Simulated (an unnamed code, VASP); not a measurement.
# Cross-check of YSi2Ni2 between VASP and the unnamed code, part 3 of 3

Aim: how closely do two programs agree when they are given the same cell, functional and k mesh? The cell is taken from a series of VASP runs on this material, whose earlier steps may have relaxed, scaled or displaced it; both programs get it as it stands.

VASP 6.6.1 and the unnamed code.

So far. Step 4 (Comparison): The walks stopped with 0.00 GPa left in the unnamed code and -0.03 GPa in VASP; each walk ends within a tolerance, so the volume difference is uncertain by about these residues over the bulk modulus, most in soft cells.

## Step 5: unnamed code: relaxation of cell and atoms, PBE

Level of this step: the unnamed code beside VASP: Kohn-Sham DFT, plane waves, PBE (unnamed code).

The relaxed volume is the usual yardstick between codes: its relative difference is about their pressure difference at one cell divided by the bulk modulus. The cell compared in this pair holds 75.26 Å³, against 70.97 Å³ for the pair before.

The cell is taken from a series of VASP runs on this material, whose earlier steps may have relaxed, scaled or displaced it; both programs get it as it stands.

input.yaml

```yaml
crystal:
  lattice:
    - [-1.9855803861, 1.9855803861, 4.772203513]
    - [1.9855803861, -1.9855803861, 4.772203513]
    - [1.9855803861, 1.9855803861, -4.772203513]
  atoms:
    - { symbol: "Y", position: [0.0, 0.0, 0.0] }
    - { symbol: Ni, position: [0.25, 0.75, 0.5], spin: 1.0 }
    - { symbol: Ni, position: [0.75, 0.25, 0.5], spin: 1.0 }
    - { symbol: Si, position: [0.626891282, 0.626891282, 0.0] }
    - { symbol: Si, position: [0.373108718, 0.373108718, 0.0] }
hamiltonian:
  xc: pbe
  pseudopotentials: { kind: paw }
magnetization:
  spin_polarized: true
kpoints:
  mp_grid: { grid: [10, 10, 10] }
scf:
  occupations: { method: methfessel_paxton, width: 0.15 }
relax:
  f_tol: 0.01
  max_steps: 60
  cell: { stress_tol: 0.05 }
output:
  forces: true
  stress: true
```

On the command line:

```bash
$ dft run input.yaml --threads 4 --pin off --max-ram 9216MiB --backend cpu --events-out ev --progress --plain --runs-dir out
```

Numbers of over 12 decimals in the logs are rounded to 6 here.

What it wrote:

```text
[...]
Crystal: 5 atoms, lattice volume = 75.258 Å³
Basis set: ecut = 420 eV, 1491 PW (Γ), exchange–correlation on 80×80×80 points (8 copies of the dense FFT grid, shifted against one another)
Bands: 35, of which v1, the nominal top of the filled ones, is band 28 counted from 1 (27 counted from 0)
Symmetry: 16 space group operations
[...]
cell:  # Å, volume = 75.2351 Å³
    - [-1.984768, 1.984768, 4.774645]
    - [1.984768, -1.984768, 4.774645]
    - [1.984768, 1.984768, -4.774645]
  atoms:
    - { symbol: Y, position: [0, 0, 0] }
    - { symbol: Ni, position: [0.25, 0.750000, 0.5] }
    - { symbol: Ni, position: [0.750000, 0.25, 0.5] }
    - { symbol: Si, position: [0.627047, 0.627047, 0] }
    - { symbol: Si, position: [0.372953, 0.372953, 0] }
[key lines of the parts left out:]
SCF converged after 5 iterations
Magnetization: 0.0000 μB (27.5000 up, 27.5000 down)
Free energy (F): -16804.047807 eV
Fermi energy:    13.249586 eV
P = ⅓ Tr σ = 0.0084 GPa (0.084 kbar)
```

Wall time 54 s (4 threads of Arm Neoverse V2, shared host); peak memory 0.73 GiB; 2.8 min of CPU time.

## Step 6: VASP: relaxation of cell and atoms, PBE

The same cell, functional, mesh and smearing now go to VASP, with its own data sets and cutoff.

INCAR

```
SYSTEM = YSi2Ni2
PREC = Accurate
ENCUT = 450
EDIFF = 1E-06
NELM = 100
ISMEAR = 1
SIGMA = 0.15
LREAL = .FALSE.
ALGO = Normal
GGA = PE
NBANDS = 30
ISPIN = 2
MAGMOM = 0 1 1 0 0
LASPH = .TRUE.
LMAXMIX = 4
LORBIT = 11
LWAVE = .FALSE.
LCHARG = .FALSE.
KPAR = 8
IBRION = 2
NSW = 50
ISIF = 3
EDIFFG = -0.006
```

POSCAR

```
YSi2Ni2
1.0
   -1.9855803861      1.9855803861      4.7722035130
    1.9855803861     -1.9855803861      4.7722035130
    1.9855803861      1.9855803861     -4.7722035130
Y Ni Si
1 2 2
Direct
    0.0000000000      0.0000000000      0.0000000000
    0.2500000000      0.7500000000      0.5000000000
    0.7500000000      0.2500000000      0.5000000000
    0.6268912820      0.6268912820      0.0000000000
    0.3731087180      0.3731087180      0.0000000000
```

KPOINTS

```
Automatic mesh
0
Gamma
10 10 10
0 0 0
```

The projector-augmented-wave data sets are Y_sv, Ni and Si (PBE family, release 64).

On the command line:

```bash
$ mpirun -np 8 vasp_std
```

What it wrote:

```text
[banner, memory and clock lines left out]
running    8 mpi-ranks, on    1 nodes
[...]
[... a notice as in an earlier step ...]

 LDA part: xc-table for (Slater+PW92), standard interpolation
 POSCAR, INCAR and KPOINTS ok, starting setup
[...]
entering main loop
       N       E                     dE             d eps       ncg     rms          rms(c)
DAV:   1     0.225096187418E+03    0.22510E+03   -0.15774E+04 12240   0.127E+03
DAV:   2    -0.205691168823E+02   -0.24567E+03   -0.23443E+03 12540   0.308E+02
DAV:   3    -0.360470737268E+02   -0.15478E+02   -0.14996E+02 14894   0.828E+01
DAV:   4    -0.367223022285E+02   -0.67523E+00   -0.67061E+00 18288   0.146E+01
[...]
DAV:  16    -0.325405461344E+02    0.27362E-06   -0.18499E-05 16436   0.256E-02    0.226E-02
DAV:  17    -0.325405443277E+02    0.18067E-05   -0.31454E-06 11140   0.246E-02    0.637E-03
DAV:  18    -0.325405443665E+02   -0.38734E-07   -0.66975E-07  8738   0.574E-03
   1 F= -.32540544E+02 E0= -.32540169E+02  d E =-.325405E+02  mag=     0.0000
[... from here on, the cycles between the ionic steps are left out ...]
   7 F= -.32540560E+02 E0= -.32540184E+02  d E =-.151863E-04  mag=    -0.0000
   8 F= -.32540560E+02 E0= -.32540185E+02  d E =-.157225E-04  mag=    -0.0000
   9 F= -.32540524E+02 E0= -.32540157E+02  d E =0.358366E-04  mag=    -0.0000
  10 F= -.32540459E+02 E0= -.32540099E+02  d E =0.101070E-03  mag=    -0.0000
  11 F= -.32540500E+02 E0= -.32540135E+02  d E =0.603748E-04  mag=     0.0000
  12 F= -.32540520E+02 E0= -.32540153E+02  d E =0.396589E-04  mag=     0.0000
  13 F= -.32540522E+02 E0= -.32540155E+02  d E =0.378432E-04  mag=    -0.0000
  14 F= -.32540552E+02 E0= -.32540183E+02  d E =-.301521E-04  mag=     0.0000
  15 F= -.32540564E+02 E0= -.32540191E+02  d E =-.422197E-04  mag=    -0.0000
  16 F= -.32540573E+02 E0= -.32540201E+02  d E =-.508779E-04  mag=    -0.0000
  17 F= -.32540572E+02 E0= -.32540202E+02  d E =-.501980E-04  mag=    -0.0000
  18 F= -.32540565E+02 E0= -.32540195E+02  d E =-.426720E-04  mag=    -0.0000
[...]
reached required accuracy - stopping structural energy minimisation
```

Parts of OUTCAR (step 6):

```text
  Total        0.0036923      0.0036923     -0.0143050      0.0000000      0.0000000      0.0000000
  in kB        0.0786201      0.0786201     -0.3045958      0.0000000      0.0000000      0.0000000
  external PRESSURE =      -0.0491185 kB  Pullay stress =       0.0000000 kB

 POSITION                                       TOTAL-FORCE (eV/Angst)
 -----------------------------------------------------------------------------------
      0.00000      0.00000     -0.00000         0.000000      0.000000      0.000000
      1.98568      0.00000      2.38544         0.000000      0.000000      0.000000
      0.00000      1.98568      2.38544         0.000000      0.000000      0.000000
      0.00000      0.00000      5.98216         0.000000      0.000000      0.003759
      0.00000      0.00000      3.55958        -0.000000     -0.000000     -0.003759
 -----------------------------------------------------------------------------------
    total drift:                                0.000000     -0.000000     -0.000000

  FREE ENERGIE OF THE ION-ELECTRON SYSTEM (eV)
  ---------------------------------------------------
  free  energy   TOTEN  =       -32.5405649178 eV

  energy  without entropy=      -32.5394564348  energy(sigma->0) =      -32.54019542

 magnetization (x)
# of ion       s       p       d       f       tot
--------------------------------------------------
    1       -0.000  -0.000   0.000   0.000  -0.000
    2        0.000   0.000   0.000   0.000   0.000
    3        0.000   0.000   0.000   0.000   0.000
    4       -0.000  -0.000   0.000   0.000  -0.000
    5       -0.000  -0.000   0.000   0.000  -0.000
--------------------------------------------------
tot         -0.000   0.000   0.000   0.000   0.000

[... 2 parts as in an earlier step ...]

[... 2 further parts left out ...]
[key lines of the parts left out:]
E-fermi :   7.7409
```

## Step 7: Comparison

Compared:

| quantity | unnamed code | VASP | difference |
| --- | --- | --- | --- |
| volume (Å³) | 75.24 | 75.24 | -0.01 % |
| edge a after relaxation, in the typed setting (Å) | 5.539 | 5.536 | +0.05 % |

The walks stopped with 0.01 GPa left in the unnamed code and 0.00 GPa in VASP; each walk ends within a tolerance, so the volume difference is uncertain by about these residues over the bulk modulus, most in soft cells.

## Step 8: Outcome

```json
{
 "difference in volume (relaxation of cell and atoms, LDA)": "-0.099 %",
 "difference in edge a after relaxation, in the typed setting (relaxation of cell and atoms, PBE)": "0.047 %"
}
```

**Reading.** The difference in volume is -0.099 % (relaxation of cell and atoms, LDA), within the 1.2 % picked in this series as the mark of a large difference, as far as the stopping tolerances let one tell. How closely two codes agree says nothing of how well the functional describes the real material.

[Lines on the potential files, build, host, timing and source positions are cut from VASP's logs without a mark.]

[Logs are printed without paths, hosts, clocks, repeated set-up lines and the standing remarks that a program may print on its own settings, such as how far it seeks lower states.]

[Hosts, paths, dates, database ids (printed as entryN), source tags and the programs' standing remarks are cut or masked in the printed files.]
